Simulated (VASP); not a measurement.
# Li2Ca (Fd-3m) in VASP: notebook

The runs below take Li2Ca through single point, with PBEsol.

All numbers are computed with VASP 6.6.1; they aren't measurements. Logs are shortened: lines on timing, memory, paths and dates and some standing lists are left out, and cuts for length are marked.

## (1) The cell of the first run

Symmetry: Fd-3m, No. 227, cubic system. The conventional cell has a = 8.856 Å, b = 8.856 Å, c = 8.856 Å, α = 90.00°, β = 90.00°, γ = 90.00°. Li (site symmetry -3m) has 6 Li at 3.13 Å and 6 Ca at 3.67 Å within 4.1 Å. Within 4.8 Å of Ca (site symmetry -43m) lie 12 Li at 3.67 Å and 4 Ca at 3.83 Å.

## (2) Single point, PBEsol

File INCAR:

```
SYSTEM = Li2Ca
PREC = Accurate
ENCUT = 520
EDIFF = 1E-6
ISMEAR = 0
SIGMA = 0.1
LREAL = .False.
LASPH = .True.
NELM = 100
ALGO = Normal
ISIF = 2
LWAVE = .False.
LCHARG = .False.
GGA = PS
NBANDS = 25
```

File KPOINTS:

```
Automatic mesh
0
Gamma
  4 4 4
  0 0 0
```

File POSCAR:

```
Li2Ca
1.0
    0.0000000000      4.4280000000      4.4280000000
    4.4280000000      0.0000000000      4.4280000000
    4.4280000000      4.4280000000      0.0000000000
Li Ca
4 2
Direct
    0.1250000000      0.1250000000      0.1250000000
    0.6250000000      0.1250000000      0.1250000000
    0.1250000000      0.1250000000      0.6250000000
    0.1250000000      0.6250000000      0.1250000000
    0.5000000000      0.5000000000      0.5000000000
    0.7500000000      0.7500000000      0.7500000000
```

Potentials or basis: VASP PAW PBE potentials, release 64 (Li_sv, Ca_sv).

The run is started by

```sh
$ cat potpaw_PBE.64/Li_sv/POTCAR potpaw_PBE.64/Ca_sv/POTCAR > POTCAR
$ mpirun -np 1 vasp_std > vasp.out
```

OUTCAR:

```text
SYSTEM = Li2Ca
   PREC = Accurate
   ENCUT = 520
   EDIFF = 1E-6
   ISMEAR = 0
   LREAL = .False.
   LASPH = .True.
   NELM = 100
   ISIF = 2
   GGA = PS

 ion  position               nearest neighbor table
   1  0.125  0.125  0.125-
   2  0.625  0.125  0.125-
   3  0.125  0.125  0.625-
   4  0.125  0.625  0.125-
   5  0.500  0.500  0.500-
   6  0.750  0.750  0.750-

  LATTYP: Found a face centered cubic cell.
 ALAT       =     8.8560000000

  Lattice vectors:

 A1 = (   0.0000000000,   4.4280000000,   4.4280000000)
 A2 = (   4.4280000000,   0.0000000000,   4.4280000000)
 A3 = (   4.4280000000,   4.4280000000,   0.0000000000)

Analysis of symmetry for initial positions (statically):
=====================================================================
 Subroutine PRICEL returns:
 Original cell was already a primitive cell.

 Routine SETGRP: Setting up the symmetry group for a
 face centered cubic supercell.

 Subroutine GETGRP returns: Found 48 space group operations
 (whereof 24 operations were pure point group operations)
 out of a pool of 48 trial point group operations.

The static configuration has the point symmetry T_d .
 The point group associated with its full space group is O_h .

Analysis of symmetry for dynamics (positions and initial velocities):
=====================================================================
 Subroutine PRICEL returns:
 Original cell was already a primitive cell.

 Routine SETGRP: Setting up the symmetry group for a
 face centered cubic supercell.

 Subroutine GETGRP returns: Found 48 space group operations
 (whereof 24 operations were pure point group operations)
 out of a pool of 48 trial point group operations.

The dynamic configuration has the point symmetry T_d .
 The point group associated with its full space group is O_h .

 Subroutine INISYM returns: Found 48 space group operations
 (whereof 24 operations are pure point group operations),
 and found     1 'primitive' translations

----------------------------------------------------------------------------------------

                                     Primitive cell

  volume of cell :     173.6412

  direct lattice vectors                    reciprocal lattice vectors
     0.000000000  4.428000000  4.428000000    -0.112917796  0.112917796  0.112917796
     4.428000000  0.000000000  4.428000000     0.112917796 -0.112917796  0.112917796
     4.428000000  4.428000000  0.000000000     0.112917796  0.112917796 -0.112917796

  length of vectors
     6.262137654  6.262137654  6.262137654     0.195579359  0.195579359  0.195579359

  position of ions in fractional coordinates (direct lattice)
     0.125000000  0.125000000  0.125000000
     0.625000000  0.125000000  0.125000000
     0.125000000  0.125000000  0.625000000
     0.125000000  0.625000000  0.125000000
     0.500000000  0.500000000  0.500000000
     0.750000000  0.750000000  0.750000000

  ion indices of the primitive-cell ions
   primitive index   ion index
                 1           1
                 2           2
                 3           3
                 4           4
                 5           5
                 6           6

----------------------------------------------------------------------------------------

 KPOINTS: Automatic mesh

Automatic generation of k-mesh.
 Grid dimensions read from file:
 generate k-points for:    4    4    4

 Generating k-lattice:

  Cartesian coordinates                     Fractional coordinates (reciprocal lattice)
    -0.028229449  0.028229449  0.028229449     0.250000000  0.000000000  0.000000000
     0.028229449 -0.028229449  0.028229449     0.000000000  0.250000000  0.000000000
     0.028229449  0.028229449 -0.028229449     0.000000000  0.000000000  0.250000000

  Length of vectors
     0.048894840  0.048894840  0.048894840

  Shift w.r.t. Gamma in fractional coordinates (k-lattice)
     0.000000000  0.000000000  0.000000000

 Subroutine IBZKPT returns following result:
 ===========================================

 Found      8 irreducible k-points:

 Following reciprocal coordinates:
            Coordinates               Weight
  0.000000  0.000000  0.000000      1.000000
  0.250000  0.000000  0.000000      8.000000
  0.500000  0.000000  0.000000      4.000000
  0.250000  0.250000  0.000000      6.000000
  0.500000  0.250000  0.000000     24.000000
 -0.250000  0.250000  0.000000     12.000000
  0.500000  0.500000  0.000000      3.000000
 -0.250000  0.500000  0.250000      6.000000
   k-points           NKPTS =      8   k-points in BZ     NKDIM =      8   number of bands    NBANDS=     25
   number of dos      NEDOS =    301   number of ions     NIONS =      6
   total plane-waves  NPLWV = 110592
   dimension x,y,z NGX =    48 NGY =   48 NGZ =   48
   dimension x,y,z NGXF=    96 NGYF=   96 NGZF=   96
   ions per type =               4   2
   NGX,Y,Z   is equivalent  to a cutoff of  12.74, 12.74, 12.74 a.u.
   NGXF,Y,Z  is equivalent  to a cutoff of  25.49, 25.49, 25.49 a.u.
 SYSTEM =  Li2Ca
   PREC   = accura    normal or accurate (medium, high low for compatibility)
   ISTART =      0    job   : 0-new  1-cont  2-samecut
   ICHARG =      2    charge: 1-file 2-atom 10-const
   ISPIN  =      1    spin polarized calculation?
   LNONCOLLINEAR =      F non collinear calculations
   LSORBIT =      F    spin-orbit coupling
   LASPH  =      T    aspherical Exc in radial PAW
   ENCUT  =  520.0 eV  38.22 Ry    6.18 a.u.  11.64 11.64 11.64*2*pi/ulx,y,z
   NELM   =    100;   NELMIN=  2; NELMDL= -5     # of ELM steps
   EDIFF  = 0.1E-05   stopping-criterion for ELM
   LREAL  =      F    real-space projection
   EDIFFG = 0.1E-04   stopping-criterion for IOM
   NSW    =      0    number of steps for IOM
   IBRION =     -1    ionic relax: 0-MD 1-quasi-New 2-CG
   NFREE  =      0    steps in history (QN), initial steepest desc. (CG)
   ISIF   =      2    stress and relaxation
   ISYM   =      2    0-nonsym 1-usesym 2-fastsym
   POTIM  = 0.5000    time-step for ionic-motion
   TEBEG  =    0.0;   TEEND  =   0.0 temperature during run
   PSTRESS=    0.0 pullay stress
   NELECT =      32.0000    total number of electrons
   NUPDOWN=      -1.0000    fix difference up-down
   EMIN   =  10.00;   EMAX   =-10.00  energy-range for DOS
   EFERMI =   0.00;   METHOD = LEGACY
   ISMEAR =     0;   SIGMA  =   0.10  broadening in eV -4-tet -1-fermi 0-gaus
   EFERMI_NEDOS =   21; number of points for ismear=-14 and -15
   IALGO  =     38    algorithm
   IMIX   =      4    mixing-type and parameters
     AMIX     =   0.40;   BMIX     =  1.00
     AMIX_MAG =   1.60;   BMIX_MAG =  1.00
  volume/ion in A,a.u.               =      28.94       195.30
  Fermi-wavevector in a.u.,A,eV,Ry     =   0.931624  1.760514 11.808806  0.867923
  Thomas-Fermi vector in A             =   2.058136
   LORBIT       =      0    0 simple, 1 ext, 2 COOP (PROOUT), +10 PAW based schemes
   GGA     = PS    functional components
   LHFCALC =     F    Hartree Fock is set to
   AEXX    =    0.0000 exact exchange contribution
   IVDW    =     0    specifies the selected vdW correction
   LEPSILON=     F    determine dielectric tensor
   LRPA    =     F    only Hartree local field effects (RPA)
 non-spin polarized calculation
 Gauss-broadening in eV      SIGMA  =   0.10
  energy-cutoff  :      520.00
  volume of cell :      173.64
 maximum number of plane-waves:      4720
 NGX is ok and might be reduce to    48
   NGX = 23   NGY = 23   NGZ = 23

 number of electron      32.0000034 magnetization

 Free energy of the ion-electron system (eV)
  ---------------------------------------------------
  ext. energy  EPLUGINS =         0.00000000
  ---------------------------------------------------
  free energy    TOTEN  =       -12.15607904 eV

  energy without entropy =      -12.13464270  energy(sigma->0) =      -12.14536087

 E-fermi :   1.0934     XC(G=0):  -7.2916

 val. band max:        1.0347554203   @ k =   0.2500   0.2500   0.0000
 cond. band min:       1.1937457715   @ k =  -0.2500   0.2500   0.0000
 fundamental gap:      0.1589903512
 Fermi energy:         1.0934439128

 k-point     1 :       0.0000    0.0000    0.0000
  band No.  band energies     occupation
      1     -44.8217      2.00000
      2     -44.8122      2.00000
      3     -44.8122      2.00000
      4     -44.8122      2.00000
      5     -40.8672      2.00000
      6     -40.8554      2.00000
[... 17 lines left out ...]
     24       4.5030      0.00000
     25       4.5031      0.00000

 k-point     2 :       0.2500    0.0000    0.0000
  band No.  band energies     occupation
      1     -44.8207      2.00000
      2     -44.8132      2.00000
      3     -44.8122      2.00000
      4     -44.8122      2.00000
      5     -40.8660      2.00000
      6     -40.8567      2.00000
[... 17 lines left out ...]
     24       4.2929      0.00000
     25       4.2930      0.00000

 k-point     3 :       0.5000    0.0000    0.0000
  band No.  band energies     occupation
      1     -44.8193      2.00000
      2     -44.8146      2.00000
      3     -44.8122      2.00000
      4     -44.8122      2.00000
      5     -40.8643      2.00000
      6     -40.8584      2.00000
[... 17 lines left out ...]
     24       3.8990      0.00000
     25       4.6111      0.00000

 k-point     4 :       0.2500    0.2500    0.0000
  band No.  band energies     occupation
      1     -44.8203      2.00000
      2     -44.8136      2.00000
      3     -44.8122      2.00000
      4     -44.8122      2.00000
      5     -40.8655      2.00000
      6     -40.8572      2.00000
[... 17 lines left out ...]
     24       4.2422      0.00000
     25       4.2453      0.00000

 k-point     5 :       0.5000    0.2500    0.0000
  band No.  band energies     occupation
      1     -44.8186      2.00000
      2     -44.8153      2.00000
      3     -44.8122      2.00000
      4     -44.8122      2.00000
      5     -40.8634      2.00000
      6     -40.8592      2.00000
[... 17 lines left out ...]
     24       3.8004      0.00000
     25       4.2664      0.00000

 k-point     6 :      -0.2500    0.2500    0.0000
  band No.  band energies     occupation
      1     -44.8193      2.00000
      2     -44.8146      2.00000
      3     -44.8122      2.00000
      4     -44.8122      2.00000
      5     -40.8643      2.00000
      6     -40.8584      2.00000
[... 17 lines left out ...]
     24       4.1034      0.00000
     25       4.2376      0.00000

 k-point     7 :       0.5000    0.5000    0.0000
  band No.  band energies     occupation
      1     -44.8169      2.00000
      2     -44.8169      2.00000
      3     -44.8123      2.00000
      4     -44.8123      2.00000
      5     -40.8613      2.00000
      6     -40.8613      2.00000
[... 17 lines left out ...]
     24       3.8376      0.00000
     25       3.8731      0.00000

 k-point     8 :      -0.2500    0.5000    0.2500
  band No.  band energies     occupation
      1     -44.8170      2.00000
      2     -44.8170      2.00000
      3     -44.8121      2.00000
      4     -44.8121      2.00000
      5     -40.8613      2.00000
      6     -40.8613      2.00000
[... 17 lines left out ...]
     24       3.6888      0.00000
     25       3.9447      0.00000

------------------------ aborting loop because EDIFF is reached ----------------------------------------

  FORCE on cell =-STRESS in cart. coord.  units (eV):
  Direction    XX          YY          ZZ          XY          YZ          ZX
  --------------------------------------------------------------------------------------
  -------------------------------------------------------------------------------------
  Total       -0.9094124     -0.9094124     -0.9094124      0.0000000      0.0000000      0.0000000
  in kB       -8.3910945     -8.3910945     -8.3910945      0.0000000      0.0000000      0.0000000
  external PRESSURE =      -8.3910945 kB  Pullay stress =       0.0000000 kB

 VOLUME and BASIS-vectors are now :
 -----------------------------------------------------------------------------
  energy-cutoff  :      520.00
  volume of cell :      173.64
      direct lattice vectors                 reciprocal lattice vectors
     0.000000000  4.428000000  4.428000000    -0.112917796  0.112917796  0.112917796
     4.428000000  0.000000000  4.428000000     0.112917796 -0.112917796  0.112917796
     4.428000000  4.428000000  0.000000000     0.112917796  0.112917796 -0.112917796

 POSITION                                       TOTAL-FORCE (eV/Angst)
 -----------------------------------------------------------------------------------
      1.10700      1.10700      1.10700         0.000000     -0.000000      0.000000
      1.10700      3.32100      3.32100         0.000000     -0.000000      0.000000
      3.32100      3.32100      1.10700         0.000000     -0.000000      0.000000
      3.32100      1.10700      3.32100         0.000000     -0.000000      0.000000
      4.42800      4.42800      4.42800        -0.000000     -0.000000     -0.000000
      6.64200      6.64200      6.64200         0.000000      0.000000      0.000000
 -----------------------------------------------------------------------------------
    total drift:                               -0.000000      0.000000      0.000000

  FREE ENERGIE OF THE ION-ELECTRON SYSTEM (eV)
  ---------------------------------------------------
  free  energy   TOTEN  =       -12.1560790428 eV

  energy  without entropy=      -12.1346426981  energy(sigma->0) =      -12.14536087
```

Wall time 18 s (1 thread of Intel Xeon 6975P-C (Granite Rapids), shared host); peak memory 0.31 GiB.

What came out:

* Free energy: -12.1561 eV
* Band gap on the k mesh: zero (bands 16 and 17 overlap by 0.50 eV)

Caveat: the cutoff is under 1.25 times the usual one of these potentials, so pressure, stress and relaxed cells hold a basis-set (Pulay) error; the PAW data sets were made with another functional, which shifts forces and pressure a little.

## (3) Single point, PBEsol

File INCAR:

```
PREC = Accurate
ENCUT = 520
EDIFF = 1E-6
ISMEAR = 0
SIGMA = 0.1
LREAL = False
LASPH = True
NELM = 100
ALGO = Fast
ISIF = 2
LWAVE = False
LCHARG = True
GGA = PS
LELF = True
LVHAR = True
NBANDS = 25
```

File KPOINTS:

```
regular mesh
0
Gamma
  8 8 8
```

POSCAR is that of step 2.

Potentials or basis: VASP PAW PBE potentials, release 64 (Li_sv, Ca_sv).

The run is started by

```sh
$ cat potpaw_PBE.64/Li_sv/POTCAR potpaw_PBE.64/Ca_sv/POTCAR > POTCAR
$ mpirun -np 1 vasp_std > vasp.out
```

OUTCAR:

```text
PREC = Accurate
   ENCUT = 520
   EDIFF = 1E-6
   ISMEAR = 0
   LREAL = False
   LASPH = True
   NELM = 100
   ISIF = 2
   GGA = PS

 ion  position               nearest neighbor table
   1  0.125  0.125  0.125-
   2  0.625  0.125  0.125-
   3  0.125  0.125  0.625-
   4  0.125  0.625  0.125-
   5  0.500  0.500  0.500-
   6  0.750  0.750  0.750-

  LATTYP: Found a face centered cubic cell.
 ALAT       =     8.8560000000

  Lattice vectors:

 A1 = (   0.0000000000,   4.4280000000,   4.4280000000)
 A2 = (   4.4280000000,   0.0000000000,   4.4280000000)
 A3 = (   4.4280000000,   4.4280000000,   0.0000000000)

Analysis of symmetry for initial positions (statically):
=====================================================================
 Subroutine PRICEL returns:
 Original cell was already a primitive cell.

 Routine SETGRP: Setting up the symmetry group for a
 face centered cubic supercell.

 Subroutine GETGRP returns: Found 48 space group operations
 (whereof 24 operations were pure point group operations)
[... 176 lines left out ...]

 val. band max:        1.1494983376   @ k =   0.5000   0.1250   0.0000
 cond. band min:       1.1657826029   @ k =   0.3750   0.1250   0.0000
 fundamental gap:      0.0162842653
 Fermi energy:         1.1592911850

 k-point     1 :       0.0000    0.0000    0.0000
  band No.  band energies     occupation
      1     -44.7879      2.00000
      2     -44.7784      2.00000
      3     -44.7784      2.00000
      4     -44.7784      2.00000
      5     -40.8780      2.00000
      6     -40.8662      2.00000
[... 661 lines left out ...]
     24       3.7942      0.00000
     25       4.3324      0.00000

 [... further k-points ...]

------------------------ aborting loop because EDIFF is reached ----------------------------------------

  FORCE on cell =-STRESS in cart. coord.  units (eV):
  Direction    XX          YY          ZZ          XY          YZ          ZX
  --------------------------------------------------------------------------------------
  -------------------------------------------------------------------------------------
  Total       -1.0816575     -1.0816575     -1.0816575     -0.0000000      0.0000000     -0.0000000
  in kB       -9.9803898     -9.9803898     -9.9803898     -0.0000000      0.0000000     -0.0000000
  external PRESSURE =      -9.9803898 kB  Pullay stress =       0.0000000 kB

 VOLUME and BASIS-vectors are now :
 -----------------------------------------------------------------------------
  energy-cutoff  :      520.00
  volume of cell :      173.64
      direct lattice vectors                 reciprocal lattice vectors
     0.000000000  4.428000000  4.428000000    -0.112917796  0.112917796  0.112917796
     4.428000000  0.000000000  4.428000000     0.112917796 -0.112917796  0.112917796
     4.428000000  4.428000000  0.000000000     0.112917796  0.112917796 -0.112917796

 POSITION                                       TOTAL-FORCE (eV/Angst)
 -----------------------------------------------------------------------------------
      1.10700      1.10700      1.10700         0.000000     -0.000000      0.000000
      1.10700      3.32100      3.32100         0.000000     -0.000000      0.000000
      3.32100      3.32100      1.10700         0.000000     -0.000000      0.000000
      3.32100      1.10700      3.32100         0.000000     -0.000000      0.000000
      4.42800      4.42800      4.42800        -0.000000     -0.000000      0.000000
      6.64200      6.64200      6.64200         0.000000      0.000000     -0.000000
 -----------------------------------------------------------------------------------
    total drift:                                0.000000     -0.000000     -0.000000

  FREE ENERGIE OF THE ION-ELECTRON SYSTEM (eV)
  ---------------------------------------------------
  free  energy   TOTEN  =       -12.2159441273 eV

  energy  without entropy=      -12.1946898140  energy(sigma->0) =      -12.20531697
```

It took 5.8 min on 1 thread of Intel Xeon 6975P-C (Granite Rapids), shared host; peak memory 0.38 GiB.

What came out:

* Free energy: -12.2159 eV
* Band gap on the k mesh: zero (bands 16 and 17 overlap by 0.65 eV)

Caveat: the cutoff is under 1.25 times the usual one of these potentials, so pressure, stress and relaxed cells hold a basis-set (Pulay) error; the PAW data sets were made with another functional, which shifts forces and pressure a little.

The gap in the log of VASP goes by the Fermi energy; the results here count the filled bands.